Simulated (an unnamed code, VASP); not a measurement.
# Cross-check of Sr (fcc) between VASP and the unnamed code, part 2 of 2

One calculation is typed for both programs; each brings its own data sets. How far apart do they land? The cell is taken from a series of runs on this material, whose earlier steps may have relaxed, scaled, displaced or heated it; both programs get it as it stands.

VASP 6.6.1 and the unnamed code.

So far. Step 2 (unnamed code: single point, PBE0): The run ends at a pressure of 0.74 GPa.

### 3. VASP: single point, PBE0

Level of this step: PBE0; plane waves and PAW (Sr_sv) (VASP).

The same cell, functional, mesh and smearing now go to VASP, with its own data sets.

Lines of VASP's logs that name or quote its potential files are left out.

The run reads the wave functions of an earlier VASP run, which isn't shown here.

INCAR reads:

```
SYSTEM = Sr
PREC = Accurate
ENCUT = 400
EDIFF = 1E-06
NELM = 100
ISMEAR = -1
SIGMA = 0.05
LREAL = .FALSE.
ALGO = Normal
LHFCALC = .TRUE.
AEXX = 0.25
GGA = PE
LASPH = .TRUE.
NBANDS = 11
PRECFOCK = Fast
LORBIT = 11
LWAVE = .FALSE.
LCHARG = .FALSE.
KPAR = 8
ISIF = 2
```

POSCAR reads:

```
Sr
1.0
    0.0000000000      3.0143010691      3.0143010691
    3.0143010691      0.0000000000      3.0143010691
    3.0143010691      3.0143010691      0.0000000000
Sr
1
Direct
    0.0000000000      0.0000000000      0.0000000000
```

KPOINTS reads:

```
Automatic mesh
0
Gamma
7 7 7
0 0 0
```

Potentials, in the order of the species: Sr_sv (PBE family, release 64).

Run with:

```bash
mpirun -np 8 vasp_std
```

Numbers of over 12 decimals in the logs are rounded to 6 here.

The program printed:

```text
[banner, memory and clock lines left out]
running    8 mpi-ranks, on    1 nodes
 distrk:  each k-point on    1 cores,    8 groups
 distr:  one band on    1 cores,    1 groups

 POSCAR found type information on POSCAR Sr
 POSCAR found :  1 types and       1 ions
|                                                                             |
|           W    W    AA    RRRRR   N    N  II  N    N   GGGG   !!!           |
|           W    W   A  A   R    R  NN   N  II  NN   N  G    G  !!!           |
|           W    W  A    A  R    R  N N  N  II  N N  N  G       !!!           |
|           W WW W  AAAAAA  RRRRR   N  N N  II  N  N N  G  GGG   !            |
|           WW  WW  A    A  R   R   N   NN  II  N   NN  G    G                |
|           W    W  A    A  R    R  N    N  II  N    N   GGGG   !!!           |
|                                                                             |
|     For optimal performance we recommend to set                             |
|       NCORE = 2 up to number-of-cores-per-socket                            |
|     NCORE specifies how many cores store one orbital (NPAR=cpu/NCORE).      |
|     This setting can greatly improve the performance of VASP for DFT.       |
|     The default, NCORE=1 might be grossly inefficient on modern             |
|     multi-core architectures or massively parallel machines. Do your        |
|     Unfortunately you need to use the default for GW and RPA                |
|     calculations (for HF NCORE is supported but not extensively tested      |
|     yet).                                                                   |
|                                                                             |

 LDA part: xc-table for (Slater+PW92), standard interpolation
 found WAVECAR, reading the header
 POSCAR, INCAR and KPOINTS ok, starting setup
 FFT: planning ... GRIDC
 FFT: planning ... GRID_SOFT
 FFT: planning ... GRID
 reading WAVECAR
 the WAVECAR file was read successfully
 initial charge from wavefunction
 entering main loop
       N       E                     dE             d eps       ncg     rms          rms(c)
DAV:   1    -0.158316450475E+01   -0.15832E+01   -0.17877E-01   479   0.260E+00    0.919E-01
DAV:   2    -0.159218205183E+01   -0.90175E-02   -0.19667E-02   556   0.442E-01    0.460E-01
DAV:   3    -0.159276985878E+01   -0.58781E-03   -0.44705E-03   570   0.185E-01    0.239E-01
DAV:   4    -0.159280304542E+01   -0.33187E-04   -0.11585E-03   500   0.110E-01    0.145E-01
DAV:   5    -0.159316527440E+01   -0.36223E-03   -0.38171E-04   613   0.683E-02    0.129E-01
DAV:   6    -0.159412951810E+01   -0.96424E-03   -0.19095E-04   601   0.372E-02    0.187E-01
DAV:   7    -0.159501992156E+01   -0.89040E-03   -0.16003E-04   655   0.240E-02    0.193E-01
DAV:   8    -0.159525519326E+01   -0.23527E-03   -0.80370E-05   584   0.152E-02    0.152E-01
DAV:   9    -0.159526502019E+01   -0.98269E-05   -0.22358E-05   539   0.968E-03    0.104E-01
DAV:  10    -0.159525771883E+01    0.73014E-05   -0.47690E-06   506   0.598E-03    0.662E-02
DAV:  11    -0.159525378821E+01    0.39306E-05   -0.18777E-06   455   0.393E-03    0.411E-02
DAV:  12    -0.159525226141E+01    0.15268E-05   -0.11680E-06   401   0.264E-03    0.251E-02
DAV:  13    -0.159525176234E+01    0.49908E-06   -0.71653E-07   256   0.178E-03
   1 F= -.15952518E+01 E0= -.15944619E+01  d E =-.157976E-02
```

Hardware: 8 MPI ranks of Intel Xeon Platinum 8559C (Emerald Rapids), shared host.

OUTCAR, selected parts (step 3):

```text
ion  position               nearest neighbor table
   1  0.000  0.000  0.000-

  LATTYP: Found a face centered cubic cell.
 ALAT       =     6.0286021382

 Subroutine GETGRP returns: Found 48 space group operations
 (whereof 48 operations were pure point group operations)

The static configuration has the point symmetry O_h .

 Found     20 irreducible k-points:

   k-points           NKPTS =     20   k-points in BZ     NKDIM =    343   number of bands    NBANDS=     11

   dimension x,y,z NGX =    28 NGY =   28 NGZ =   28
   dimension x,y,z NGXF=    56 NGYF=   56 NGZF=   56

   ENCUT  =  400.0 eV  29.40 Ry    5.42 a.u.   6.95  6.95  6.95*2*pi/ulx,y,z

   NELECT =      10.0000    total number of electrons

 k-points in reciprocal lattice and weights: Automatic mesh
   0.00000000  0.00000000  0.00000000       0.003
   0.14285714  0.00000000  0.00000000       0.023
   0.28571429  0.00000000  0.00000000       0.023
   0.42857143  0.00000000  0.00000000       0.023
   0.14285714  0.14285714  0.00000000       0.017
   0.28571429  0.14285714  0.00000000       0.070
   0.42857143  0.14285714  0.00000000       0.070
  -0.42857143  0.14285714  0.00000000       0.070
  -0.28571429  0.14285714  0.00000000       0.070
[...]
-0.42857143  0.42857143  0.14285714       0.070
  -0.28571429  0.42857143  0.14285714       0.070

  exchange ACFDT corr.  =         0.00000000  see jH, gK, PRB 81, 115126

 average (electrostatic) potential at core
       1 -36.2682

 E-fermi :   1.6346

 k-point     1 :       0.0000    0.0000    0.0000
  band No.  band energies     occupation
      1     -38.4006      2.00000
      2     -18.9737      2.00000
      3     -18.9737      2.00000
      4     -18.9737      2.00000
      5      -3.1471      2.00000
      6       4.9553      0.00000
      7       4.9553      0.00000
      8       4.9553      0.00000
      9       6.5373      0.00000
     10       6.5373      0.00000
    ...

 k-point     2 :       0.1429    0.0000    0.0000
  band No.  band energies     occupation
      1     -38.3977      2.00000
      2     -19.0163      2.00000
      3     -18.9791      2.00000
      4     -18.9791      2.00000
      5      -2.7630      2.00000
      6       4.4145      0.00000
      7       5.0883      0.00000
      8       5.0883      0.00000
      9       6.3540      0.00000
     10       6.3540      0.00000
    ...

 k-point     3 :       0.2857    0.0000    0.0000
  band No.  band energies     occupation
      1     -38.3912      2.00000
      2     -19.1093      2.00000
      3     -18.9912      2.00000
      4     -18.9912      2.00000
      5      -1.6941      2.00000
      6       3.3794      0.00000
      7       5.0347      0.00000
      8       5.0347      0.00000
      9       6.6171      0.00000
     10       6.6171      0.00000
    ...

  Total        0.0426555      0.0426555      0.0426555     -0.0000000     -0.0000000      0.0000000
  in kB        1.2476590      1.2476590      1.2476590     -0.0000000     -0.0000000      0.0000000
  external PRESSURE =       1.2476590 kB  Pullay stress =       0.0000000 kB

  energy-cutoff  :      400.00
  volume of cell :       54.78
      direct lattice vectors                 reciprocal lattice vectors
     0.000000000  3.014301069  3.014301069    -0.165875932  0.165875932  0.165875932
     3.014301069  0.000000000  3.014301069     0.165875932 -0.165875932  0.165875932
     3.014301069  3.014301069  0.000000000     0.165875932  0.165875932 -0.165875932

 POSITION                                       TOTAL-FORCE (eV/Angst)
 -----------------------------------------------------------------------------------
      0.00000      0.00000      0.00000         0.000000      0.000000     -0.000000
 -----------------------------------------------------------------------------------
    total drift:                               -0.000000      0.000000     -0.000000

  FREE ENERGIE OF THE ION-ELECTRON SYSTEM (eV)
  ---------------------------------------------------
  free  energy   TOTEN  =        -1.5952517623 eV

  energy  without entropy=       -1.5936720011  energy(sigma->0) =       -1.59446188

 total charge
# of ion       s       p       d       tot
------------------------------------------
    1        2.058   5.771   0.113   7.942

[... 3 further parts left out ...]
```

The run ends at a pressure of 0.12 GPa.

### 4. Comparison

Known differences besides the potentials themselves: exact exchange at q = 0 is treated differently, which shows on coarse meshes; VASP keeps PBE cores, the unnamed code makes them for the functional; the cutoff is 420 eV in the unnamed code and 400 eV in VASP; VASP takes a coarser grid for exact exchange (PRECFOCK = Fast). Total energies have different zeros and are not compared.

Compared:

```csv
quantity,unnamed code,VASP,difference
pressure (GPa),0.74,0.12,+0.61
gap on the k mesh (eV),0.000,0.373,-0.373
```

The run of the unnamed code shows no gap on this mesh, while the other program finds a gap of 0.37 eV: the two runs may hold unlike electronic states. A gap on the mesh is an upper bound, since the band edges may lie between its points.

### 5. Results

```json
{"difference in gap on the k mesh (single point, PBE0)": "-0.37 eV", "difference in pressure (single point, PBE0)": "0.61 GPa"}
```

In words: The difference in gap on the k mesh is -0.37 eV (single point, PBE0), beyond the 0.08 eV picked in this series as the mark of a large difference. What causes the difference of the single point, PBE0 pair stays open here. How closely two codes agree says nothing of how well the functional describes the real material.

[Lines on the potential files, build, host, timing and source positions are cut from VASP's logs without a mark.]

[Logs are printed without paths, hosts, clocks, repeated set-up lines and the standing remarks that a program may print on its own settings, such as how far it seeks lower states.]

[Hosts, paths, dates, database ids (printed as entryN), source tags and the programs' standing remarks are cut or masked in the printed files.]

[VASP runs that did not converge can be left out without a line of their own.]
